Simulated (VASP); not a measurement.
# HgPd (P4/mmm) in VASP: notebook, part 2 of 2

VASP 6.6.1.

## (5) Single point, PBEsol (16.44 Å³/atom)

This run uses another cell than the first one, of 16.44 Å³/atom.

Input file INCAR:

```
  PREC = Accurate
  ENCUT = 630
  EDIFF = 1E-6
  ISMEAR = 0
  SIGMA = 0.1
  LREAL = F
  LASPH = T
  NELM = 120
  ALGO = Normal
  ISIF = 2
  LWAVE = F
  LCHARG = F
  GGA = PS
  NBANDS = 26
  GGA_COMPAT = F
```

Input file KPOINTS:

```
regular mesh
0
Gamma
  14 14 12
```

Input file POSCAR:

```
HgPd
1.0
    2.9790649327      0.0000000000      0.0000000000
    0.0000000000      2.9790649327      0.0000000000
    0.0000000000      0.0000000000      3.7045556097
Hg Pd
1 1
Direct
    0.0000000000      0.0000000000      0.0000000000
    0.5000000000      0.5000000000      0.5000000000
```

Potentials or basis: VASP PAW PBE potentials, release 64 (Hg_sv_GW, Pd_sv_GW).

Started as:

```
cat potpaw_PBE.64/Hg_sv_GW/POTCAR potpaw_PBE.64/Pd_sv_GW/POTCAR > POTCAR
mpirun -np 1 vasp_std > vasp.out
```

OUTCAR:

```text
PREC = Accurate
   ENCUT = 630
   EDIFF = 1E-6
   ISMEAR = 0
   LREAL = F
   LASPH = T
   NELM = 120
   ISIF = 2
   GGA = PS

 ion  position               nearest neighbor table
   1  0.000  0.000  0.000-   2 2.81   2 2.81   2 2.81   2 2.81   2 2.81   2 2.81   2 2.81   2 2.81

   2  0.500  0.500  0.500-   1 2.81   1 2.81   1 2.81   1 2.81   1 2.81   1 2.81   1 2.81   1 2.81

  LATTYP: Found a simple tetragonal cell.
 ALAT       =     2.9790649327
 C/A-ratio  =     1.2435296623

  Lattice vectors:

 A1 = (   2.9790649327,   0.0000000000,   0.0000000000)
 A2 = (   0.0000000000,   2.9790649327,   0.0000000000)
 A3 = (   0.0000000000,   0.0000000000,   3.7045556097)

Analysis of symmetry for initial positions (statically):
=====================================================================
 Subroutine PRICEL returns:
 Original cell was already a primitive cell.

 Routine SETGRP: Setting up the symmetry group for a
 simple tetragonal supercell.

 Subroutine GETGRP returns: Found 16 space group operations
 (whereof 16 operations were pure point group operations)
 out of a pool of 16 trial point group operations.

The static configuration has the point symmetry D_4h.

Analysis of symmetry for dynamics (positions and initial velocities):
=====================================================================
 Subroutine PRICEL returns:
 Original cell was already a primitive cell.

 Routine SETGRP: Setting up the symmetry group for a
 simple tetragonal supercell.

 Subroutine GETGRP returns: Found 16 space group operations
 (whereof 16 operations were pure point group operations)
 out of a pool of 16 trial point group operations.

The dynamic configuration has the point symmetry D_4h.

 Subroutine INISYM returns: Found 16 space group operations
 (whereof 16 operations are pure point group operations),
 and found     1 'primitive' translations

[... 110 lines left out ...]
   EFERMI_NEDOS =   21; number of points for ismear=-14 and -15
   IALGO  =     38    algorithm
   IMIX   =      4    mixing-type and parameters
     AMIX     =   0.40;   BMIX     =  1.00
     AMIX_MAG =   1.60;   BMIX_MAG =  1.00
  volume/ion in A,a.u.               =      16.44       110.93
  Fermi-wavevector in a.u.,A,eV,Ry     =   1.718056  3.246655 40.160545  2.951717
  Thomas-Fermi vector in A             =   2.794941
   LORBIT       =      0    0 simple, 1 ext, 2 COOP (PROOUT), +10 PAW based schemes
   GGA     = PS    functional components
   LHFCALC =     F    Hartree Fock is set to
   AEXX    =    0.0000 exact exchange contribution
   IVDW    =     0    specifies the selected vdW correction
   LEPSILON=     F    determine dielectric tensor
   LRPA    =     F    only Hartree local field effects (RPA)
 non-spin polarized calculation
 Gauss-broadening in eV      SIGMA  =   0.10
  energy-cutoff  :      630.00
  volume of cell :       32.88
 maximum number of plane-waves:      1208
   NGX = 13   NGY = 13   NGZ = 15

 number of electron      38.0000006 magnetization

 Free energy of the ion-electron system (eV)
  ---------------------------------------------------
  ext. energy  EPLUGINS =         0.00000000
  ---------------------------------------------------
  free energy    TOTEN  =        -5.57286111 eV

  energy without entropy =       -5.57075597  energy(sigma->0) =       -5.57180854

 E-fermi :   8.9296     XC(G=0): -13.4204

 val. band max:        8.9082862814   @ k =   0.4286   0.0714   0.4167
 cond. band min:       8.9458923857   @ k =   0.5000   0.0000   0.2500
 fundamental gap:      0.0376061042
 Fermi energy:         8.9295913492

 k-point     1 :       0.0000    0.0000    0.0000
  band No.  band energies     occupation
      1    -106.5212      2.00000
      2     -75.3151      2.00000
      3     -54.7990      2.00000
      4     -54.7990      2.00000
      5     -54.7932      2.00000
      6     -41.1215      2.00000
[... 685 lines left out ...]
     25      22.1010      0.00000
     26      22.7876      0.00000

 [... further k-points ...]

------------------------ aborting loop because EDIFF is reached ----------------------------------------

  FORCE on cell =-STRESS in cart. coord.  units (eV):
  Direction    XX          YY          ZZ          XY          YZ          ZX
  --------------------------------------------------------------------------------------
  -------------------------------------------------------------------------------------
  Total        0.9951386      0.9951386      0.9990635      0.0000000      0.0000000      0.0000000
  in kB       48.4951282     48.4951282     48.6863939      0.0000000      0.0000000      0.0000000
  external PRESSURE =      48.5588834 kB  Pullay stress =       0.0000000 kB

 VOLUME and BASIS-vectors are now :
 -----------------------------------------------------------------------------
  energy-cutoff  :      630.00
  volume of cell :       32.88
      direct lattice vectors                 reciprocal lattice vectors
     2.979064933  0.000000000  0.000000000     0.335675798  0.000000000  0.000000000
     0.000000000  2.979064933  0.000000000     0.000000000  0.335675798  0.000000000
     0.000000000  0.000000000  3.704555610     0.000000000  0.000000000  0.269937910

 POSITION                                       TOTAL-FORCE (eV/Angst)
 -----------------------------------------------------------------------------------
      0.00000      0.00000      0.00000         0.000000      0.000000      0.000000
      1.48953      1.48953      1.85228         0.000000      0.000000      0.000000
 -----------------------------------------------------------------------------------
    total drift:                                0.000000      0.000000     -0.000000

  FREE ENERGIE OF THE ION-ELECTRON SYSTEM (eV)
  ---------------------------------------------------
  free  energy   TOTEN  =        -5.5728611150 eV

  energy  without entropy=       -5.5707559723  energy(sigma->0) =       -5.57180854
```

OSZICAR:

```text
N       E                     dE             d eps       ncg     rms          rms(c)
DAV:   1     0.970157257903E+03    0.97016E+03   -0.24307E+04 13216   0.241E+03
DAV:   2     0.857175794258E+02   -0.88444E+03   -0.84468E+03 13104   0.944E+02
DAV:   3    -0.268799077164E+01   -0.88406E+02   -0.86370E+02 20010   0.310E+02
DAV:   4    -0.651083948886E+01   -0.38228E+01   -0.38085E+01 19072   0.842E+01
DAV:   5    -0.674451034226E+01   -0.23367E+00   -0.23364E+00 20432   0.175E+01    0.613E+01
DAV:   6    -0.584093583978E+01    0.90357E+00   -0.79671E+00 18336   0.398E+01    0.212E+01
DAV:   7    -0.574546042506E+01    0.95475E-01   -0.32721E+00 19368   0.359E+01    0.187E+01
DAV:   8    -0.557364499524E+01    0.17182E+00   -0.60527E-01 18436   0.123E+01    0.177E+00
DAV:   9    -0.557303633664E+01    0.60866E-03   -0.38690E-02 21048   0.289E+00    0.551E-01
DAV:  10    -0.557294946468E+01    0.86872E-04   -0.13831E-03 19384   0.426E-01    0.512E-01
DAV:  11    -0.557288219839E+01    0.67266E-04   -0.25746E-04 18562   0.350E-01    0.124E-01
DAV:  12    -0.557286060442E+01    0.21594E-04   -0.12122E-04 18524   0.188E-01    0.302E-02
DAV:  13    -0.557286111495E+01   -0.51053E-06   -0.50574E-06 16286   0.339E-02
   1 F= -.55728611E+01 E0= -.55718085E+01  d E =-.210514E-02
```

stdout:

```text
POSCAR found type information on POSCAR HgPd
 POSCAR found :  2 types and       2 ions
 scaLAPACK will be used
 -----------------------------------------------------------------------------
|                                                                             |
|                                                                             |
|     You enforced a specific xc type in the INCAR file but a different       |
|     I HOPE YOU KNOW WHAT YOU ARE DOING!                                     |
|                                                                             |
 -----------------------------------------------------------------------------

 LDA part: xc-table for (Slater+PW92), standard interpolation
 POSCAR, INCAR and KPOINTS ok, starting setup
 FFT: planning ... GRIDC
 FFT: planning ... GRID_SOFT
 FFT: planning ... GRID
 WAVECAR not read
 entering main loop
```

It took 1.8 min on 1 thread of Intel Xeon Platinum 8488C (Sapphire Rapids), shared host; peak memory 0.47 GiB.

Results:

| Property | Result |
| --- | --- |
| Free energy | -5.5729 eV |
| Pressure | 4.9 GPa |
| Band gap on the k mesh | zero (bands 19 and 20 overlap by 4.04 eV) |

Levels at points of the mesh, in eV from the Fermi level:
```csv
k point,band 15,band 16,band 17,band 18,band 19,band 20,band 21,band 22,band 23,band 24
"(0.00, 0.00, 0.00)",-3.55,-2.84,-1.53,-1.53,-1.38,2.35,8.34,8.34,8.48,14.82
"(0.50, 0.00, 0.00)",-3.72,-3.65,-3.56,-2.54,-2.04,0.30,9.90,10.25,11.00,11.14
"(0.50, 0.50, 0.00)",-1.76,-1.69,-1.69,-0.80,-0.11,-0.11,3.48,6.71,10.30,10.70
"(0.00, 0.00, 0.50)",-5.74,-4.02,-2.46,-2.46,-2.05,-1.56,13.05,13.05,14.49,14.76
"(0.50, 0.00, 0.50)",-3.18,-1.74,-1.70,-1.52,-1.38,-0.99,2.10,4.65,13.24,13.73
"(0.50, 0.50, 0.50)",-4.26,-4.26,-1.78,-0.79,1.80,5.48,5.48,6.54,6.54,7.14
```

Caveat: the cell stands under pressure; the PAW data sets were made with another functional, which shifts forces and pressure a little; spin-orbit coupling is left out, which moves the levels of the heavy elements.

## (6) Single point, PBEsol

This run uses another cell than the first one, of 16.95 Å³/atom.

Input file INCAR:

```
SYSTEM = HgPd
ALGO     = Normal         ! electronic algorithm
EDIFF    = 1E-6           ! SCF threshold, eV
ENCUT    = 630            ! plane-wave cutoff, eV
GGA      = PS             ! functional
GGA_COMPAT= .False.      
ISIF     = 2              ! what is computed and relaxed
ISMEAR   = 0              ! smearing method
LASPH    = .True.         ! aspherical terms in the spheres
LCHARG   = .False.        ! write CHGCAR
LREAL    = .False.        ! projectors in reciprocal space
LWAVE    = .False.        ! write WAVECAR
NBANDS   = 26             ! bands
NELM     = 120            ! most SCF steps
PREC     = Accurate       ! precision mode
SIGMA    = 0.1            ! smearing width, eV
```

Input file KPOINTS:

```
k-points
0
Gamma
  14 14 12
  0 0 0
```

Input file POSCAR:

```
HgPd
1.0
    3.0094656542      0.0000000000      0.0000000000
    0.0000000000      3.0094656542      0.0000000000
    0.0000000000      0.0000000000      3.7423598086
Hg Pd
1 1
Direct
    0.0000000000      0.0000000000      0.0000000000
    0.5000000000      0.5000000000      0.5000000000
```

Potentials or basis: VASP PAW PBE potentials, release 64 (Hg_sv_GW, Pd_sv_GW).

Started as:

```
cat potpaw_PBE.64/Hg_sv_GW/POTCAR potpaw_PBE.64/Pd_sv_GW/POTCAR > POTCAR
mpirun -np 1 vasp_std > vasp.out
```

It took 3.9 min on 1 thread of Intel Xeon Platinum 8259CL at 2.50GHz (Skylake/Cascade Lake), shared host; peak memory 0.5 GiB.

The run converged. Its results:

- Free energy: -5.5887 eV
- Pressure: 0.0 GPa
- Band gap on the k mesh: zero (bands 19 and 20 overlap by 3.95 eV)

Levels at points of the mesh, in eV from the Fermi level:
| k point | band 17 | band 18 | band 19 | band 20 | band 21 | band 22 |
| --- | --- | --- | --- | --- | --- | --- |
| (0.00, 0.00, 0.00) | -1.50 | -1.50 | -1.34 | 2.37 | 8.16 | 8.24 |
| (0.50, 0.00, 0.00) | -3.49 | -2.43 | -1.96 | 0.28 | 9.68 | 9.99 |
| (0.50, 0.50, 0.00) | -1.67 | -0.78 | -0.04 | -0.04 | 3.27 | 6.48 |
| (0.00, 0.00, 0.50) | -2.36 | -2.36 | -1.97 | -1.51 | 12.79 | 12.79 |
| (0.50, 0.00, 0.50) | -1.58 | -1.49 | -1.35 | -0.89 | 1.95 | 4.46 |
| (0.50, 0.50, 0.50) | -1.71 | -0.77 | 1.66 | 5.37 | 5.37 | 6.41 |

Caveat: the PAW data sets were made with another functional, which shifts forces and pressure a little; spin-orbit coupling is left out, which moves the levels of the heavy elements.

## (7) The runs side by side

| cell | gap on the mesh (eV) | pressure (GPa) |
| --- | --- | --- |
| a = 2.948, b = 2.948, c = 3.666 Å, 2 atoms | none | 10.9 |
| a = 3.026, b = 3.026, c = 3.702 Å, 2 atoms | none | -0.1 |
| a = 3.039, b = 3.039, c = 3.779 Å, 2 atoms | none | -4.1 |
| a = 2.979, b = 2.979, c = 3.705 Å, 2 atoms | none | 4.9 |
| a = 3.009, b = 3.009, c = 3.742 Å, 2 atoms | none | 0.0 |

Alike in all rows: task single point; level PBEsol; potentials or basis VASP PAW PBE potentials, release 64 (Hg_sv_GW, Pd_sv_GW); no spin polarisation; k mesh 14 × 14 × 12; cutoff (eV) 630; smearing gaussian 0.1 eV.

Caveats: the PAW data sets were made with another functional, which shifts forces and pressure a little; spin-orbit coupling is left out, which moves the levels of the heavy elements; the cell stands under pressure (at least some runs); the cell stands under tension (at least some runs).

Total energies depend on the potentials used, so only differences within one code and one set of settings carry meaning.

The gap in the log of VASP goes by the Fermi energy; the results here count the filled bands.